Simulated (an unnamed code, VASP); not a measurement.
# Cross-check of NaI between VASP and the unnamed code, part 2 of 2

Aim: how closely do two programs agree when they are given the same cell, functional and k mesh? The cell is taken from a series of runs on this material, whose earlier steps may have relaxed, scaled, displaced or heated it; both programs get it as it stands.

VASP 6.6.1 and the unnamed code.

So far: Set-up; VASP: zone-centre phonons, LDA.

### 3. The unnamed code: zone-centre phonons, LDA

Level of this step: the unnamed code beside VASP: Kohn-Sham DFT, plane waves, LDA (unnamed code).

Unnamed-code runs on norm-conserving files, of PseudoDojo where its log says so.

The same cell, functional (in two slightly different forms) and mesh now go to the unnamed code.

Contents of input.yaml:

```yaml
crystal:
  lattice:
    - [-3.1311497024, 0.0, 3.1311497024]
    - [0.0, 3.1311497024, 3.1311497024]
    - [-3.1311497024, 3.1311497024, 0.0]
  atoms:
    - { symbol: Na, position: [0.0, 0.0, 0.0] }
    - { symbol: I, position: [0.5, 0.5, 0.5] }
kpoints:
  mp_grid: { grid: [8, 8, 8] }
hamiltonian:
  xc: lda
  pseudopotentials: { kind: nc, accuracy: standard }
scf:
  occupations: { method: fixed }
output:
  eigenvalues: true
basis:
  ecutwfc: 1197.301
phonons:
  method: dfpt
  dielectric: true
  rigid_motions: translations
  raman: true
```

Run with:

```
dft run input.yaml --threads 4 --pin off --max-ram 8192MiB --backend cpu --events-out ev --progress --plain --runs-dir out
```

Log:

```text
Engine: dft, x86_64-unknown-linux-gnu
Pseudopotentials: kind: nc
Pseudopotential: Na, nc, valence charge 9, recommended cutoff 1197.300995 eV (normal), Na.nc.paw (PseudoDojo's, or run here from an input of PseudoDojo's; its table is named by hamiltonian.pseudopotentials.accuracy)
Pseudopotential: I, nc, valence charge 7, recommended cutoff 952.398519 eV (normal), I.nc.paw (PseudoDojo's, or run here from an input of PseudoDojo's; its table is named by hamiltonian.pseudopotentials.accuracy)
Functional definition: SPW92
  exchange = slater_x
  correlation = pw_c
Crystal: 2 atoms, lattice volume = 61.396 Å³
Basis set: ecut = 1197.301 eV, 5817 PW (Γ), exchange–correlation on 100×100×100 points (8 copies of the dense FFT grid, shifted against one another)
Bands: 12, of which v1, the nominal top of the filled ones, is band 8 counted from 1 (7 counted from 0)
Symmetry: 48 space group operations
k-points: 59 of 512 (irreducible under 8 space group operations, time reversal used)
Non-local potential: Na, projectors of the file, l = 0: 2, l = 1: 2
Non-local potential: I, projectors of the file, l = 0: 2, l = 1: 2, l = 2: 2, l = 3: 2
Initial density: superposition of atomic densities (chi_scale 0.1, normalization cell, long waves kept (reshape's long-wave potential 0.00 eV rms))
Initial wavefunctions: pseudopotential atomic-orbital guess
Functional: x = slater, c = lda
SCF iter   1: F=—  HF=-1598.625399 eV  |F-HF|=—  |Δ(HF+E_count)|=         —  Δρ=5.52e-2  dr2=1.26e0  ethr=3.10e-3  ⟨swp⟩=5.0  Hψ=3657  notcnv=0  defer=101
preconditioner: auto → none  [insulator: Δε(μ)=3.045 eV  Ē_g=10.397 eV  n_scr=14 (ndim 8)  ℏωp=13.4 eV  f_vac=0.000  ε∞_Penn≈2.7]
SCF iter   2: F=—  HF=-1597.973844 eV  |F-HF|=—  |Δ(HF+E_count)|=   6.52e-1  Δρ=1.02e-2  dr2=5.35e-2  ethr=3.10e-3  ⟨swp⟩=2.9  Hψ=1888  notcnv=0  defer=108
SCF iter   3: F=—  HF=-1597.948729 eV  |F-HF|=—  |Δ(HF+E_count)|=   2.51e-2  Δρ=4.93e-3  dr2=5.44e-3  ethr=3.35e-4  ⟨swp⟩=2.2  Hψ=1232  notcnv=0  defer=112
SCF iter   4: F=—  HF=-1597.946908 eV  |F-HF|=—  |Δ(HF+E_count)|=   1.82e-3  Δρ=4.02e-4  dr2=1.21e-4  ethr=3.40e-5  ⟨swp⟩=3.0  Hψ=1272  notcnv=0  defer=112
SCF iter   5: F=—  HF=-1597.946899 eV  |F-HF|=—  |Δ(HF+E_count)|=   9.29e-6  Δρ=9.37e-5  dr2=2.81e-6  ethr=7.59e-7  ⟨swp⟩=2.0  Hψ=922  notcnv=0  defer=112
SCF iter   6: F=—  HF=-1597.946899 eV  |F-HF|=—  |Δ(HF+E_count)|=   1.02e-7  Δρ=1.26e-5  dr2=5.27e-8  ethr=1.75e-8  ⟨swp⟩=2.3  Hψ=1136  notcnv=0  defer=80
SCF iter   7: F=—  HF=-1597.946875 eV  |F-HF|=—  |Δ(HF+E_count)|=   2.43e-5  Δρ=1.77e-6  dr2=5.61e-10  ethr=3.29e-10  ⟨swp⟩=2.6  Hψ=1202  notcnv=0  defer=2
SCF iter   8: F=-1597.946875 eV  HF=-1597.946875 eV  |F-HF|=4.55e-13  |Δ(HF+E_count)|=  5.68e-11  Δρ=6.77e-8  dr2=1.36e-12  ethr=1.00e-12  ⟨swp⟩=9.2  Hψ=4860  notcnv=0
SCF 1 converged in 8 iterations: F = -1597.946875 eV  dr2 = 1.36e-12
DFPT response loops at Γ: preconditioner auto → none (the input reference at scf.mixing.eps_inf says where Resta's filter doesn't serve); β = 0.50; Broyden in place of MSR1
── the response to a field inside a basis, on 8×8×8 k-points: an SCF that follows is theirs, and a resumed run solves both again ──
Bands: 9, of which v1, the nominal top of the filled ones, is band 8 counted from 1 (7 counted from 0)
k-points: 60
Initial density: handed on by an earlier stage of this run
Initial wavefunctions: pseudopotential atomic-orbital guess (no wavefunctions were taken with the density)
Eigensolver: Dense (60 Hₖ)
SCF iter   1: F=—  HF=-1597.944890 eV  |F-HF|=—  |Δ(HF+E_count)|=         —  Δρ=5.83e-5  dr2=3.04e-7  ethr=1.00e-1
preconditioner: auto → none  [insulator: Δε(μ)=3.723 eV  Ē_g=9.047 eV  n_scr=14 (ndim 8)  ℏωp=13.4 eV  f_vac=0.000  ε∞_Penn≈3.2]
SCF iter   2: F=—  HF=-1597.944890 eV  |F-HF|=—  |Δ(HF+E_count)|=   4.43e-7  Δρ=2.90e-5  dr2=6.99e-8  ethr=1.90e-9
SCF iter   3: F=—  HF=-1597.944890 eV  |F-HF|=—  |Δ(HF+E_count)|=   1.58e-7  Δρ=1.85e-6  dr2=1.41e-9  ethr=4.37e-10
SCF iter   4: F=-1597.944890 eV  HF=-1597.944890 eV  |F-HF|=4.77e-12  |Δ(HF+E_count)|=  4.14e-11  Δρ=2.18e-7  dr2=6.65e-12  ethr=8.83e-12
SCF 1 converged in 4 iterations: F = -1597.944890 eV  dr2 = 6.65e-12
DFPT response loops at Γ: mixed as the last ones told, above
DFPT response loops at Γ: mixed as the last ones told, above
SCF converged after 8 iterations
Free energy (F): -1597.946875 eV
Harris-Foulkes:  -1597.946875 eV  (|F-HF|=4.55e-13)
Internal energy: -1597.946875 eV  (E = F + TS)
E sigma→0 (E₀):  -1597.946875 eV
Fermi energy:    2.376223 eV
--- Per-component energies (eV) ---
  E_band       = -224.658800
  E_kinetic    = 842.151260
  E_local      = -1523.829848  (includes V_loc(G=0)·N_el)
  E_nonlocal   = -348.864813
  E_hartree    = 566.441130
  E_xc         = -290.718742
  E_vxc        = -326.997678  (∫ρ·V_xc dr)
  E_ewald      = -843.125862
  E_smearing   = -0.000000  (= −TS)
  E_closure    = 0.000000  (closes the sum)
  Σ components = -1597.946875   (vs F -1597.946875, Δ=0.00e0)
--- Band table (eV; the first three rows and the last of 59) ---
  k-point 0: bands = [... 4 lower, -9.0316, 2.3762, 2.3762, 2.3762, 5.9884, 10.2207, 10.2207, 10.2207]
  k-point 1: bands = [... 4 lower, -8.9753, 1.8078, 2.3198, 2.3198, 6.5765, 9.8298, 10.3960, 10.3960]
  k-point 2: bands = [... 4 lower, -8.8327, 0.8144, 2.1911, 2.1911, 7.2880, 9.9503, 10.3145, 10.3145]
  k-point 58: bands = [... 4 lower, -8.5142, 0.0804, 1.4703, 1.4703, 6.7137, 7.5879, 12.6427, 13.9943]
--- Phonons (Γ-DFPT): 2 representative perturbations + reference, on 59 of 512 k-points (Σ response iterations 6) ---
  k mesh reduced under 8 symmetry operations, with k and −k counted as one. Each operation leaves every solved perturbation unchanged. A smaller set is not considered because the run solves the response to a homogeneous field
  ASR residual: 2.995e-5 → 0.000e0 eV/Å²; symmetrization residual: 1.886e-6 eV/Å²
  ASR residual per site (eV/Å²): 3.00e-5 2.54e-5
  Γ frequencies (cm⁻¹): 0.00 0.00 0.00 130.34 130.34 130.34
  ε∞ (high-frequency dielectric tensor):
        3.636084    -0.000000     0.000000
       -0.000000     3.636084    -0.000000
        0.000000    -0.000000     3.636084
  ε⁰ (static dielectric tensor: ions relaxed, cell fixed):
        6.936675    -0.000000     0.000000
       -0.000000     6.936675     0.000000
        0.000000     0.000000     6.936675
  ε⁰ − ε∞ (ionic part):
        3.300591    -0.000000     0.000000
       -0.000000     3.300591     0.000000
        0.000000     0.000000     3.300591
  softest optical mode at Γ: 130.34 cm⁻¹; the repairs (sum rule, projections) moved no ω² at Γ by more than (0.70 cm⁻¹)²
  Born effective charges Z* (e; rows j = field, columns β = displacement):
    site 0:
         1.16697   -0.00000    0.00000
        -0.00000    1.16697   -0.00000
         0.00000    0.00000    1.16697
    site 1:
        -1.16697    0.00000   -0.00000
         0.00000   -1.16697    0.00000
        -0.00000   -0.00000   -1.16697
  Z* charge neutrality: 8.056e-5 e pre-enforcement
  solved inside a basis spanned on kpoints, on 8×8×8 k-points transformed towards the longest dipole: ε∞ is read to err by 8.1e-3, Z* by 9.6e-3 e (field_mesh: kpoints solves on kpoints); Z* is corrected for what the basis lacks
  Raman tensors (in the event stream and the table raman_tensors.tsv): an entry may err by 1.3e-3 Å², one of the second-order susceptibility by 4.0e-20 pm/V (basis, points and sum rule); their sum over the sites missed zero by 8.188e-21 Å² ahead of its enforcement
  optical modes at Γ without the LO–TO term, one row a degenerate level:
      ω (cm⁻¹)  modes    IR ((D/Å)²/amu)  static Raman (Å⁴/amu)  depolarisation
        130.34      3             4.8425                 0.0000               —
  optical modes at Γ + LO–TO along q̂ = [1.0000, 0.0000, 0.0000]:
      ω (cm⁻¹)  modes    IR ((D/Å)²/amu)  static Raman (Å⁴/amu)  depolarisation
        130.34      2             3.2284                 0.0000               —
        180.03      1             1.6142                 0.0000               —
  optical modes at Γ + LO–TO along q̂ = [0.0000, 1.0000, 0.0000]:
      ω (cm⁻¹)  modes    IR ((D/Å)²/amu)  static Raman (Å⁴/amu)  depolarisation
        130.34      2             3.2284                 0.0000               —
        180.03      1             1.6142                 0.0000               —
  optical modes at Γ + LO–TO along q̂ = [0.0000, 0.0000, 1.0000]:
      ω (cm⁻¹)  modes    IR ((D/Å)²/amu)  static Raman (Å⁴/amu)  depolarisation
        130.34      2             3.2284                 0.0000               —
        180.03      1             1.6142                 0.0000               —
```

Elapsed: 59 s, on 4 threads of Intel Xeon 6975P-C (Granite Rapids), shared host; peak memory 1.5 GiB.

The column dr2 measures how far the density is from self-consistency, as an energy; F and HF (Harris–Foulkes) agree once it is small.

### 4. Side by side

Known differences besides the potentials themselves: fixed occupations in the unnamed code, narrow Gaussian smearing in VASP; VASP's response is taken on the typed mesh, the unnamed code refines its own for the field response alone; the data sets hold 16 valence electrons in the unnamed code (on norm-conserving files, of PseudoDojo where its log says so) and 14 in VASP; the cutoff is 1197.3 eV in the unnamed code and 500 eV in VASP; VASP's log shows a relativistic correction to its local exchange, the unnamed code's none. Total energies have different zeros and are not compared.

Both answers:

| quantity | unnamed code | VASP | difference |
| --- | --- | --- | --- |
| ε∞ xx | 3.64 | 3.62 | +0.32 % |
| ε∞ yy | 3.64 | 3.62 | +0.32 % |
| ε∞ zz | 3.64 | 3.62 | +0.32 % |
| Born charge of Na1 (mean of the diagonal) (e) | 1.17 | 1.16 | 0.00 |
| Born charge of I2 (mean of the diagonal) (e) | -1.17 | -1.16 | 0.00 |
| optical mode 1 to 3 (cm⁻¹) | 130.3 | 132.0 | -1.28 % |

Modes are paired by rising frequency, not by their patterns, so a pair may set unlike modes beside each other; they are those without the splitting of longitudinal modes.

### 5. Results

* r.m.s. difference of the optical zone-centre modes, each program's sorted by frequency (zone-centre phonons, LDA): 1.7 cm⁻¹
* difference in optical mode 1 to 3 (zone-centre phonons, LDA): -1.3 %

In words: The r.m.s. difference of the optical zone-centre modes, each program's sorted by frequency is 1.7 cm⁻¹ (zone-centre phonons, LDA). The data sets hold unlike numbers of valence electrons (16 in the unnamed code and 14 in VASP), so part of the differences may come from the potentials. Among the rows given in per cent, the largest difference of the zone-centre phonons, LDA pair is in optical mode 1 to 3, -1.3 %. How closely two codes agree says nothing of how well the functional describes the real material.

[Lines on the potential files, build, host, timing and source positions are cut from VASP's logs without a mark.]

[Logs are printed without paths, hosts, clocks, repeated set-up lines and the standing remarks that a program may print on its own settings, such as how far it seeks lower states.]

[Hosts, paths, dates, database ids (printed as entryN), source tags and the programs' standing remarks are cut or masked in the printed files.]

[VASP runs that did not converge can be left out without a line of their own.]
